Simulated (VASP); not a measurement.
**YSb2 in VASP: convergence with PREC**

Input of the first run (PREC Low); the others differ in this setting and in those tied to it:

Contents of INCAR:

```
SYSTEM = YSb2
PREC = Low
ENCUT = 520
EDIFF = 1E-7
ISMEAR = 0
SIGMA = 0.02
LREAL = .False.
LASPH = .True.
NELM = 60
ALGO = Normal
ISIF = 2
LWAVE = .False.
LCHARG = .False.
GGA = PE
```

The input KPOINTS:

```
Automatic mesh
0
Gamma
  7 7 3
  0 0 0
```

Contents of POSCAR:

```
YSb2
1.0
    1.8012540000     -3.1850150000      0.0000000000
    1.8012540000      3.1850150000      0.0000000000
    0.0000000000      0.0000000000      7.5164550000
Sb Y
2 1
Direct
    0.0034020000      0.5028100000      0.3251360000
    0.5031000000      0.0014210000      0.6745500000
   -0.0023120000     -0.0032480000     -0.0001850000
```

Potentials or basis: VASP PAW PBE potentials, release 64 (Sb, Y_sv).

Launch:

```bash
$ cat potpaw_PBE.64/Sb/POTCAR potpaw_PBE.64/Y_sv/POTCAR > POTCAR
$ mpirun -np 1 vasp_std > vasp.out
```

The cell isn't the ideal one: atoms moved at random, drawn with an rms of 0.02 Å.

The cell comes from a database or a generator and needn't be the stable form of this composition.

Hardware: 1 thread of Intel(R) Xeon(R) Platinum 8375C CPU @ 2.90GHz (Ice Lake) (shared host).

```tsv
PREC	energy less the tightest run, at zero smearing (meV/atom)	SCF cycles	CPU time (s)	peak memory (GiB)
Low	0.01	15	56	0.2
Medium	-0.01	15	67	0.21
Single	0.00	15	130	0.21
Normal	0.00	15	64	0.23
High	0.01	15	99	0.22
Accurate	0.00	15	120	0.28
```

Against the tightest run, the energy stays within 1 meV/atom from Low on. The tightest run that finished is the yardstick and may itself not be fully converged.

Spin-orbit coupling is left out, which matters for the levels of Sb.
